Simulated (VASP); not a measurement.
# BiSbPt2 (P-6m2) in VASP: single point with PBEsol

Aim: the single point of BiSbPt2 with PBEsol.

All numbers are computed with VASP 6.6.1; they aren't measurements. Logs are shortened: lines on timing, memory, paths and dates and some standing lists are left out, and cuts for length are marked.

### Step 1. The crystal as given

Symmetry: P-6m2, No. 187, hexagonal system. The conventional cell has a = 4.276 Å, b = 4.276 Å, c = 5.553 Å, α = 90.00°, β = 90.00°, γ = 120.00°. Around Sb (site symmetry -6m2) lie 6 Pt at 2.82 Å. Around Bi (site symmetry -6m2) lie 6 Pt at 2.85 Å. Around Pt (site symmetry 3m) lie 2 Pt at 2.72 to 2.83 Å and 3 Sb at 2.82 Å and 3 Bi at 2.85 Å.

The cell comes from a database or a generator and needn't be the stable form of this composition.

### Step 2. Single point, PBEsol

INCAR

```
PREC = Accurate
ENCUT = 520
EDIFF = 1E-7
ISMEAR = -1
SIGMA = 0.05
LREAL = F
LASPH = T
NELM = 80
ALGO = Normal
ISIF = 2
LWAVE = F
LCHARG = F
GGA = PS
NBANDS = 28
```

KPOINTS

```
Automatic mesh
0
Gamma
  6 6 4
```

POSCAR

```
BiSbPt2
1.0
    4.2759208800      0.0000000000      0.0000000000
   -2.1379604400      3.7030561100      0.0000000000
    0.0000000000      0.0000000000      5.5527028900
Sb Bi Pt
1 1 2
Direct
    0.3333333309      0.6666666712      0.4999999991
    0.0000000000      0.0000000000      0.0000000000
    0.6666666691      0.3333333288      0.7450182194
    0.6666666691      0.3333333288      0.2549817806
```

Potentials or basis: VASP PAW PBE potentials, release 64 (Sb, Bi_d, Pt).

Run with:

```console
> cat potpaw_PBE.64/Sb/POTCAR potpaw_PBE.64/Bi_d/POTCAR potpaw_PBE.64/Pt/POTCAR > POTCAR
> mpirun -np 1 vasp_std > vasp.out
```

OUTCAR:

```text
PREC = Accurate
   ENCUT = 520
   EDIFF = 1E-7
   ISMEAR = -1
   LREAL = F
   LASPH = T
   NELM = 80
   ISIF = 2
   GGA = PS

 ion  position               nearest neighbor table
   1  0.333  0.667  0.500-   4 2.82   3 2.82   4 2.82   3 2.82   4 2.82   3 2.82   2 3.72   2 3.72
                             2 3.72   2 3.72   2 3.72   2 3.72
   2  0.000  0.000  0.000-   3 2.85   4 2.85   3 2.85   4 2.85   3 2.85   4 2.85   1 3.72   1 3.72
                             1 3.72   1 3.72   1 3.72   1 3.72
   3  0.667  0.333  0.745-   4 2.72   1 2.82   1 2.82   1 2.82   4 2.83   2 2.85   2 2.85   2 2.85

   4  0.667  0.333  0.255-   3 2.72   1 2.82   1 2.82   1 2.82   3 2.83   2 2.85   2 2.85   2 2.85

  LATTYP: Found a hexagonal cell.
 ALAT       =     4.2759208800
 C/A-ratio  =     1.2985981373

  Lattice vectors:

 A1 = (   4.2759208800,   0.0000000000,   0.0000000000)
 A2 = (  -2.1379604400,   3.7030561100,   0.0000000000)
 A3 = (   0.0000000000,   0.0000000000,   5.5527028900)

Analysis of symmetry for initial positions (statically):
=====================================================================
 Subroutine PRICEL returns:
 Original cell was already a primitive cell.

 Routine SETGRP: Setting up the symmetry group for a
 hexagonal supercell.

 Subroutine GETGRP returns: Found 12 space group operations
 (whereof 12 operations were pure point group operations)
 out of a pool of 24 trial point group operations.

The static configuration has the point symmetry D_3h.

Analysis of symmetry for dynamics (positions and initial velocities):
=====================================================================
 Subroutine PRICEL returns:
 Original cell was already a primitive cell.

 Routine SETGRP: Setting up the symmetry group for a
 hexagonal supercell.

 Subroutine GETGRP returns: Found 12 space group operations
 (whereof 12 operations were pure point group operations)
 out of a pool of 24 trial point group operations.

The dynamic configuration has the point symmetry D_3h.

 Subroutine INISYM returns: Found 12 space group operations
 (whereof 12 operations are pure point group operations),
 and found     1 'primitive' translations

----------------------------------------------------------------------------------------

                                     Primitive cell

  volume of cell :      87.9214

[... 87 lines left out ...]
   NELM   =     80;   NELMIN=  2; NELMDL= -5     # of ELM steps
   EDIFF  = 0.1E-06   stopping-criterion for ELM
   LREAL  =      F    real-space projection
   EDIFFG = 0.1E-05   stopping-criterion for IOM
   NSW    =      0    number of steps for IOM
   IBRION =     -1    ionic relax: 0-MD 1-quasi-New 2-CG
   NFREE  =      0    steps in history (QN), initial steepest desc. (CG)
   ISIF   =      2    stress and relaxation
   ISYM   =      2    0-nonsym 1-usesym 2-fastsym
   POTIM  = 0.5000    time-step for ionic-motion
   TEBEG  =    0.0;   TEEND  =   0.0 temperature during run
   PSTRESS=    0.0 pullay stress
   NELECT =      40.0000    total number of electrons
   NUPDOWN=      -1.0000    fix difference up-down
   EMIN   =  10.00;   EMAX   =-10.00  energy-range for DOS
   EFERMI =   0.00;   METHOD = LEGACY
   ISMEAR =    -1;   SIGMA  =   0.05  broadening in eV -4-tet -1-fermi 0-gaus
   EFERMI_NEDOS =   21; number of points for ismear=-14 and -15
   IALGO  =     38    algorithm
   IMIX   =      4    mixing-type and parameters
     AMIX     =   0.40;   BMIX     =  1.00
     AMIX_MAG =   1.60;   BMIX_MAG =  1.00
  volume/ion in A,a.u.               =      21.98       148.33
  Fermi-wavevector in a.u.,A,eV,Ry     =   1.259109  2.379371 21.570074  1.585356
  Thomas-Fermi vector in A             =   2.392685
   LORBIT       =      0    0 simple, 1 ext, 2 COOP (PROOUT), +10 PAW based schemes
   GGA     = PS    functional components
   LHFCALC =     F    Hartree Fock is set to
   AEXX    =    0.0000 exact exchange contribution
   IVDW    =     0    specifies the selected vdW correction
   LEPSILON=     F    determine dielectric tensor
   LRPA    =     F    only Hartree local field effects (RPA)
 non-spin polarized calculation
  energy-cutoff  :      520.00
  volume of cell :       87.92
 maximum number of plane-waves:      2394
 NGX is ok and might be reduce to    32
   NGX = 15   NGY = 15   NGZ = 21

 number of electron      39.9999995 magnetization

 Free energy of the ion-electron system (eV)
  ---------------------------------------------------
  ext. energy  EPLUGINS =         0.00000000
  ---------------------------------------------------
  free energy    TOTEN  =       -24.10886713 eV

  energy without entropy =      -24.09227753  energy(sigma->0) =      -24.10057233

 E-fermi :   9.0778     XC(G=0): -11.4250

 val. band max:        8.9936630786   @ k =   0.5000   0.0000   0.2500
 cond. band min:       9.1116871873   @ k =   0.1667   0.1667   0.2500
 fundamental gap:      0.1180241087
 Fermi energy:         9.0778177033

 k-point     1 :       0.0000    0.0000    0.0000
  band No.  band energies     occupation
      1     -13.8246      2.00000
      2     -13.8246      2.00000
      3     -13.8243      2.00000
      4     -13.8243      2.00000
      5     -13.8121      2.00000
      6      -3.8813      2.00000
[... 640 lines left out ...]
     27      15.5070      0.00000
     28      17.5033      0.00000

------------------------ aborting loop because EDIFF is reached ----------------------------------------

  FORCE on cell =-STRESS in cart. coord.  units (eV):
  Direction    XX          YY          ZZ          XY          YZ          ZX
  --------------------------------------------------------------------------------------
  -------------------------------------------------------------------------------------
  Total       -1.1258518     -1.1258518     -1.2426573      0.0000000      0.0000000     -0.0000000
  in kB      -20.5162236    -20.5162236    -22.6447522      0.0000000      0.0000000     -0.0000000
  external PRESSURE =     -21.2257331 kB  Pullay stress =       0.0000000 kB

 VOLUME and BASIS-vectors are now :
 -----------------------------------------------------------------------------
  energy-cutoff  :      520.00
  volume of cell :       87.92
      direct lattice vectors                 reciprocal lattice vectors
     4.275920880  0.000000000  0.000000000     0.233867751  0.135023609  0.000000000
    -2.137960440  3.703056110  0.000000000     0.000000000  0.270047218  0.000000000
     0.000000000  0.000000000  5.552702890     0.000000000  0.000000000  0.180092474

 POSITION                                       TOTAL-FORCE (eV/Angst)
 -----------------------------------------------------------------------------------
     -0.00000      2.46870      2.77635        -0.000000      0.000000      0.000000
      0.00000      0.00000      0.00000         0.000000     -0.000000      0.000000
      2.13796      1.23435      4.13686         0.000000      0.000000     -0.018359
      2.13796      1.23435      1.41584        -0.000000     -0.000000      0.018359
 -----------------------------------------------------------------------------------
    total drift:                               -0.000012      0.000010      0.000000

  FREE ENERGIE OF THE ION-ELECTRON SYSTEM (eV)
  ---------------------------------------------------
  free  energy   TOTEN  =       -24.1088671257 eV

  energy  without entropy=      -24.0922775296  energy(sigma->0) =      -24.10057233
```

OSZICAR:

```text
N       E                     dE             d eps       ncg     rms          rms(c)
DAV:   1     0.348277856903E+03    0.34828E+03   -0.18810E+04  1176   0.150E+03
DAV:   2     0.309511813160E+01   -0.34518E+03   -0.33255E+03  1252   0.386E+02
DAV:   3    -0.237801988103E+02   -0.26875E+02   -0.26090E+02  1400   0.110E+02
DAV:   4    -0.246255777555E+02   -0.84538E+00   -0.84209E+00  1376   0.200E+01
DAV:   5    -0.246538362157E+02   -0.28258E-01   -0.28256E-01  1600   0.373E+00    0.112E+01
DAV:   6    -0.242273841315E+02    0.42645E+00   -0.14829E+00  1320   0.810E+00    0.564E+00
DAV:   7    -0.241332952975E+02    0.94089E-01   -0.18038E-01  1388   0.342E+00    0.287E+00
DAV:   8    -0.241095593701E+02    0.23736E-01   -0.77893E-02  1332   0.179E+00    0.354E-01
DAV:   9    -0.241090011980E+02    0.55817E-03   -0.27268E-03  1396   0.433E-01    0.200E-01
DAV:  10    -0.241088629589E+02    0.13824E-03   -0.97924E-04  1408   0.255E-01    0.257E-02
DAV:  11    -0.241088661473E+02   -0.31884E-05   -0.36027E-05  1300   0.439E-02    0.120E-02
DAV:  12    -0.241088674562E+02   -0.13089E-05   -0.61492E-06  1328   0.208E-02    0.786E-03
DAV:  13    -0.241088671114E+02    0.34473E-06   -0.35708E-07  1376   0.378E-03    0.206E-03
DAV:  14    -0.241088671257E+02   -0.14250E-07   -0.77886E-08   944   0.193E-03
   1 F= -.24108867E+02 E0= -.24100572E+02  d E =-.165896E-01
```

It took 41 s on 1 thread of AMD EPYC 7R43 (Zen 3), shared host; peak memory 0.18 GiB.

What came out:

- Free energy: -24.1089 eV
- Pressure: -2.1 GPa
- Largest force: 0.018 eV/Å
- Band gap on the k mesh: none (metal or under the smearing width)

Forces on the atoms (eV/Å):
```
Sb   0.000  0.000  0.000
Bi   0.000  0.000  0.000
Pt   0.000  0.000 -0.018
Pt   0.000  0.000  0.018
```

Caveat: the PAW data sets were made with another functional, which shifts forces and pressure a little; spin-orbit coupling is left out, which moves the levels of the heavy elements.
